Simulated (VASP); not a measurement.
# Pt2W (Immm) in VASP: further runs

The runs below take Pt2W through single point, with PBEsol.

Everything below comes from runs of VASP 6.6.1. Logs are shortened: lines on timing, memory, paths and dates and some standing lists are left out, and cuts for length are marked.

## Step 1: The cell of the first run

It takes space group Immm (No. 71, orthorhombic). The conventional cell has a = 2.735 Å, b = 3.911 Å, c = 8.194 Å, α = 90.00°, β = 90.00°, γ = 90.00°. Within 3.5 Å of Pt (site symmetry mm2) lie 7 Pt at 2.68 to 2.78 Å and 5 W at 2.74 to 2.76 Å. Within 3.6 Å of W (site symmetry mmm) lie 2 W at 2.74 Å and 10 Pt at 2.74 to 2.76 Å.

## Step 2: Single point, PBEsol

The input, INCAR:

```
ALGO     = Fast           # electronic algorithm
EDIFF    = 1E-6           # SCF threshold, eV
ENCUT    = 520            # plane-wave cutoff, eV
GGA      = PS             # functional
ISIF     = 2              # what is computed and relaxed
ISMEAR   = -1             # smearing method
LASPH    = True           # aspherical terms in the spheres
LCHARG   = True           # write CHGCAR
LELF     = True           # ELF
LREAL    = False          # projectors in reciprocal space
LVHAR    = True         
LWAVE    = False          # write WAVECAR
NBANDS   = 24             # bands
NELM     = 60             # most SCF steps
PREC     = Accurate       # precision mode
SIGMA    = 0.05           # smearing width, eV
```

The input, KPOINTS:

```
k-points
0
Gamma
  12 12 12
```

The input, POSCAR:

```
Pt2W
1.0
   -1.3676292741      1.9554131791      4.0971307510
    1.3676292741     -1.9554131791      4.0971307510
    1.3676292741      1.9554131791     -4.0971307510
Pt W
2 1
Direct
    0.3367753000      0.3367753000      0.0000000000
    0.6632247000      0.6632247000      0.0000000000
    0.0000000000      0.0000000000      0.0000000000
```

Potentials or basis: VASP PAW PBE potentials, release 64 (Pt, W_sv).

On the command line:

```
$ cat potpaw_PBE.64/Pt/POTCAR potpaw_PBE.64/W_sv/POTCAR > POTCAR
$ mpirun -np 1 vasp_std > vasp.out
```

OUTCAR:

```text
EDIFF = 1E-6
   ENCUT = 520
   GGA = PS
   ISIF = 2
   ISMEAR = -1
   LASPH = True
   LREAL = False
   NELM = 60
   PREC = Accurate

 ion  position               nearest neighbor table
   1  0.337  0.337  0.000-   2 2.68   3 2.74   3 2.74   3 2.74   3 2.74   3 2.76   2 2.78   2 2.78
                             2 2.78   2 2.78
   2  0.663  0.663  0.000-   1 2.68   3 2.74   3 2.74   3 2.74   3 2.74   3 2.76   1 2.78   1 2.78
                             1 2.78   1 2.78
   3  0.000  0.000  0.000-   2 2.74   2 2.74   2 2.74   1 2.74   2 2.74   1 2.74   1 2.74   1 2.74
                             1 2.76   2 2.76

  LATTYP: Found a body centered orthorhombic cell.
 ALAT       =     2.7352585482
 B/A-ratio  =     1.4297830678
 C/A-ratio  =     2.9957904738

  Lattice vectors:

 A1 = (  -1.3676292741,   1.9554131791,   4.0971307510)
 A2 = (   1.3676292741,  -1.9554131791,   4.0971307510)
 A3 = (   1.3676292741,   1.9554131791,  -4.0971307510)

Analysis of symmetry for initial positions (statically):
=====================================================================
 Subroutine PRICEL returns:
 Original cell was already a primitive cell.

 Routine SETGRP: Setting up the symmetry group for a
 body centered orthorhombic supercell.

 Subroutine GETGRP returns: Found  8 space group operations
 (whereof  8 operations were pure point group operations)
 out of a pool of  8 trial point group operations.

The static configuration has the point symmetry D_2h.

Analysis of symmetry for dynamics (positions and initial velocities):
=====================================================================
 Subroutine PRICEL returns:
 Original cell was already a primitive cell.

 Routine SETGRP: Setting up the symmetry group for a
 body centered orthorhombic supercell.

 Subroutine GETGRP returns: Found  8 space group operations
 (whereof  8 operations were pure point group operations)
 out of a pool of  8 trial point group operations.

The dynamic configuration has the point symmetry D_2h.

 Subroutine INISYM returns: Found  8 space group operations
 (whereof  8 operations are pure point group operations),
 and found     1 'primitive' translations

----------------------------------------------------------------------------------------

                                     Primitive cell

  volume of cell :      43.8275

  direct lattice vectors                    reciprocal lattice vectors
    -1.367629274  1.955413179  4.097130751     0.000000000  0.255700435  0.122036623
     1.367629274 -1.955413179  4.097130751     0.365596152  0.000000000  0.122036623
     1.367629274  1.955413179 -4.097130751     0.365596152  0.255700435  0.000000000

  length of vectors
     4.741363825  4.741363825  4.741363825     0.283329578  0.385426366  0.446142644

  position of ions in fractional coordinates (direct lattice)
     0.336775300  0.336775300  0.000000000
     0.663224700  0.663224700  0.000000000
     0.000000000  0.000000000  0.000000000

  ion indices of the primitive-cell ions
   primitive index   ion index
                 1           1
                 2           2
                 3           3

----------------------------------------------------------------------------------------

 KPOINTS: k-points

Automatic generation of k-mesh.
 Grid dimensions read from file:
 generate k-points for:   12   12   12

 Generating k-lattice:

  Cartesian coordinates                     Fractional coordinates (reciprocal lattice)
     0.000000000  0.021308370  0.010169719     0.083333333 -0.000000000  0.000000000
     0.030466346  0.000000000  0.010169719     0.000000000  0.083333333  0.000000000
     0.030466346  0.021308370  0.000000000     0.000000000 -0.000000000  0.083333333

  Length of vectors
     0.023610798  0.032118864  0.037178554

  Shift w.r.t. Gamma in fractional coordinates (k-lattice)
     0.000000000  0.000000000  0.000000000

 Subroutine IBZKPT returns following result:
 ===========================================

 Found    280 irreducible k-points:

 Following reciprocal coordinates:
            Coordinates               Weight
  0.000000  0.000000  0.000000      1.000000
  0.083333  0.000000  0.000000      4.000000
  0.166667 -0.000000  0.000000      4.000000
  0.250000  0.000000 -0.000000      4.000000
  0.333333 -0.000000  0.000000      4.000000
  0.416667  0.000000 -0.000000      4.000000
[... 16 lines left out ...]
  0.250000  0.166667 -0.000000      8.000000
  0.333333  0.166667 -0.000000      8.000000
 [... further k-points ...]
   k-points           NKPTS =    280   k-points in BZ     NKDIM =    280   number of bands    NBANDS=     24
   number of dos      NEDOS =    301   number of ions     NIONS =      3
   total plane-waves  NPLWV =  46656
   dimension x,y,z NGX =    36 NGY =   36 NGZ =   36
   dimension x,y,z NGXF=    72 NGYF=   72 NGZF=   72
   ions per type =               2   1
   NGX,Y,Z   is equivalent  to a cutoff of  12.62, 12.62, 12.62 a.u.
   NGXF,Y,Z  is equivalent  to a cutoff of  25.25, 25.25, 25.25 a.u.
 SYSTEM =  unknown system
   PREC   = accura    normal or accurate (medium, high low for compatibility)
   ISTART =      0    job   : 0-new  1-cont  2-samecut
   ICHARG =      2    charge: 1-file 2-atom 10-const
   ISPIN  =      1    spin polarized calculation?
   LNONCOLLINEAR =      F non collinear calculations
   LSORBIT =      F    spin-orbit coupling
   LASPH  =      T    aspherical Exc in radial PAW
   ENCUT  =  520.0 eV  38.22 Ry    6.18 a.u.   8.82  8.82  8.82*2*pi/ulx,y,z
   NELM   =     60;   NELMIN=  2; NELMDL= -5     # of ELM steps
   EDIFF  = 0.1E-05   stopping-criterion for ELM
   LREAL  =      F    real-space projection
   EDIFFG = 0.1E-04   stopping-criterion for IOM
   NSW    =      0    number of steps for IOM
   IBRION =     -1    ionic relax: 0-MD 1-quasi-New 2-CG
   NFREE  =      0    steps in history (QN), initial steepest desc. (CG)
   ISIF   =      2    stress and relaxation
   ISYM   =      2    0-nonsym 1-usesym 2-fastsym
   POTIM  = 0.5000    time-step for ionic-motion
   TEBEG  =    0.0;   TEEND  =   0.0 temperature during run
   PSTRESS=    0.0 pullay stress
   NELECT =      34.0000    total number of electrons
   NUPDOWN=      -1.0000    fix difference up-down
   EMIN   =  10.00;   EMAX   =-10.00  energy-range for DOS
   EFERMI =   0.00;   METHOD = LEGACY
   ISMEAR =    -1;   SIGMA  =   0.05  broadening in eV -4-tet -1-fermi 0-gaus
   EFERMI_NEDOS =   21; number of points for ismear=-14 and -15
   IALGO  =     68    algorithm
   IMIX   =      4    mixing-type and parameters
     AMIX     =   0.40;   BMIX     =  1.00
     AMIX_MAG =   1.60;   BMIX_MAG =  1.00
  volume/ion in A,a.u.               =      14.61        98.59
  Fermi-wavevector in a.u.,A,eV,Ry     =   1.504246  2.842613 30.786668  2.262756
  Thomas-Fermi vector in A             =   2.615251
   LORBIT       =      0    0 simple, 1 ext, 2 COOP (PROOUT), +10 PAW based schemes
   GGA     = PS    functional components
   LHFCALC =     F    Hartree Fock is set to
   AEXX    =    0.0000 exact exchange contribution
   IVDW    =     0    specifies the selected vdW correction
   LEPSILON=     F    determine dielectric tensor
   LRPA    =     F    only Hartree local field effects (RPA)
 non-spin polarized calculation
 RMM-DIIS sequential band-by-band and
  energy-cutoff  :      520.00
  volume of cell :       43.83
 maximum number of plane-waves:      1201
   NGX = 17   NGY = 17   NGZ = 17

 number of electron      33.9999999 magnetization

 Free energy of the ion-electron system (eV)
  ---------------------------------------------------
  ext. energy  EPLUGINS =         0.00000000
  ---------------------------------------------------
  free energy    TOTEN  =       -28.83131216 eV

  energy without entropy =      -28.81971335  energy(sigma->0) =      -28.82551275

 E-fermi :  12.4285     XC(G=0): -13.9676

 val. band max:       12.4133319483   @ k =   0.4167   0.1667   0.0833
 cond. band min:      12.4332074707   @ k =   0.5000   0.1667   0.0833
 fundamental gap:      0.0198755224
 Fermi energy:        12.4285213270

 k-point     1 :       0.0000    0.0000    0.0000
  band No.  band energies     occupation
      1     -62.1577      2.00000
      2     -26.4453      2.00000
      3     -26.3968      2.00000
      4     -25.8166      2.00000
      5       1.4707      2.00000
      6       5.7481      2.00000
[... 16 lines left out ...]
     23      21.6198      0.00000
     24      21.9998      0.00000

 k-point     2 :       0.0833    0.0000    0.0000
  band No.  band energies     occupation
      1     -62.1576      2.00000
      2     -26.4451      2.00000
      3     -26.3984      2.00000
      4     -25.8166      2.00000
      5       1.5952      2.00000
      6       5.6960      2.00000
[... 16 lines left out ...]
     23      20.3978      0.00000
     24      21.1637      0.00000

 k-point     3 :       0.1667   -0.0000    0.0000
  band No.  band energies     occupation
      1     -62.1575      2.00000
      2     -26.4445      2.00000
      3     -26.4026      2.00000
      4     -25.8167      2.00000
      5       1.9588      2.00000
      6       5.5650      2.00000
[... 16 lines left out ...]
     23      19.1955      0.00000
     24      20.3609      0.00000

 k-point     4 :       0.2500    0.0000   -0.0000
  band No.  band energies     occupation
      1     -62.1573      2.00000
      2     -26.4437      2.00000
      3     -26.4083      2.00000
      4     -25.8168      2.00000
      5       2.5308      2.00000
      6       5.2859      2.00000
[... 16 lines left out ...]
     23      19.6140      0.00000
     24      20.7367      0.00000

 k-point     5 :       0.3333   -0.0000    0.0000
  band No.  band energies     occupation
      1     -62.1571      2.00000
      2     -26.4431      2.00000
      3     -26.4138      2.00000
      4     -25.8169      2.00000
      5       3.2527      2.00000
      6       4.8716      2.00000
[... 451 lines left out ...]
 k-point    22 :       0.1667    0.1667    0.0000
  band No.  band energies     occupation
      1     -62.1425      2.00000
      2     -26.4210      2.00000
      3     -26.3777      2.00000
      4     -26.0487      2.00000
      5       2.9403      2.00000
      6       5.9336      2.00000
[... 16 lines left out ...]
     23      20.4457      0.00000
     24      21.9563      0.00000

 k-point    23 :       0.2500    0.1667   -0.0000
  band No.  band energies     occupation
      1     -62.1424      2.00000
      2     -26.4208      2.00000
      3     -26.3827      2.00000
      4     -26.0483      2.00000
      5       3.5105      2.00000
      6       5.5527      2.00000
[... 16 lines left out ...]
     23      20.1960      0.00000
     24      22.8253      0.00000

 k-point    24 :       0.3333    0.1667   -0.0000
  band No.  band energies     occupation
      1     -62.1422      2.00000
      2     -26.4203      2.00000
      3     -26.3877      2.00000
      4     -26.0481      2.00000
      5       4.1997      2.00000
      6       5.2843      2.00000
[... 16 lines left out ...]
     23      20.1374      0.00000
     24      23.7881      0.00000

 [... further k-points ...]
[... 5 lines left out ...]
  --------------------------------------------------------------------------------------
  -------------------------------------------------------------------------------------
  Total        2.5142549      2.1236244      2.3288013     -0.0000000      0.0000000      0.0000000
  in kB       91.9121980     77.6321387     85.1326728     -0.0000000      0.0000000      0.0000000
  external PRESSURE =      84.8923365 kB  Pullay stress =       0.0000000 kB

 VOLUME and BASIS-vectors are now :
 -----------------------------------------------------------------------------
  energy-cutoff  :      520.00
  volume of cell :       43.83
      direct lattice vectors                 reciprocal lattice vectors
    -1.367629274  1.955413179  4.097130751     0.000000000  0.255700435  0.122036623
     1.367629274 -1.955413179  4.097130751     0.365596152  0.000000000  0.122036623
     1.367629274  1.955413179 -4.097130751     0.365596152  0.255700435  0.000000000

 POSITION                                       TOTAL-FORCE (eV/Angst)
 -----------------------------------------------------------------------------------
      0.00000      0.00000      2.75962         0.000000      0.000000     -0.095862
      0.00000      0.00000      5.43464        -0.000000     -0.000000      0.095862
      0.00000      0.00000      0.00000        -0.000000     -0.000000      0.000000
 -----------------------------------------------------------------------------------
    total drift:                               -0.000000     -0.000000      0.000000

  FREE ENERGIE OF THE ION-ELECTRON SYSTEM (eV)
  ---------------------------------------------------
  free  energy   TOTEN  =       -28.8313121576 eV

  energy  without entropy=      -28.8197133458  energy(sigma->0) =      -28.82551275
```

It took 12 min on 1 thread of Intel Xeon 8259CL, shared host; peak memory 0.43 GiB.

What came out:

- Free energy: -28.8313 eV
- Pressure: 8.5 GPa
- Largest force: 0.096 eV/Å
- Band gap on the k mesh: zero (bands 17 and 18 overlap by 2.42 eV)

Forces on the atoms (eV/Å):
```
Pt   0.000  0.000 -0.096
Pt   0.000  0.000  0.096
W    0.000  0.000  0.000
```

Stress tensor (GPa, compression positive):
```
9.19 0.00 0.00
0.00 7.76 0.00
0.00 0.00 8.51
```

Caveat: the cell stands under pressure; the PAW data sets were made with another functional, which shifts forces and pressure a little; spin-orbit coupling is left out, which moves the levels of the heavy elements.

(Continued in part 2 of 2.)
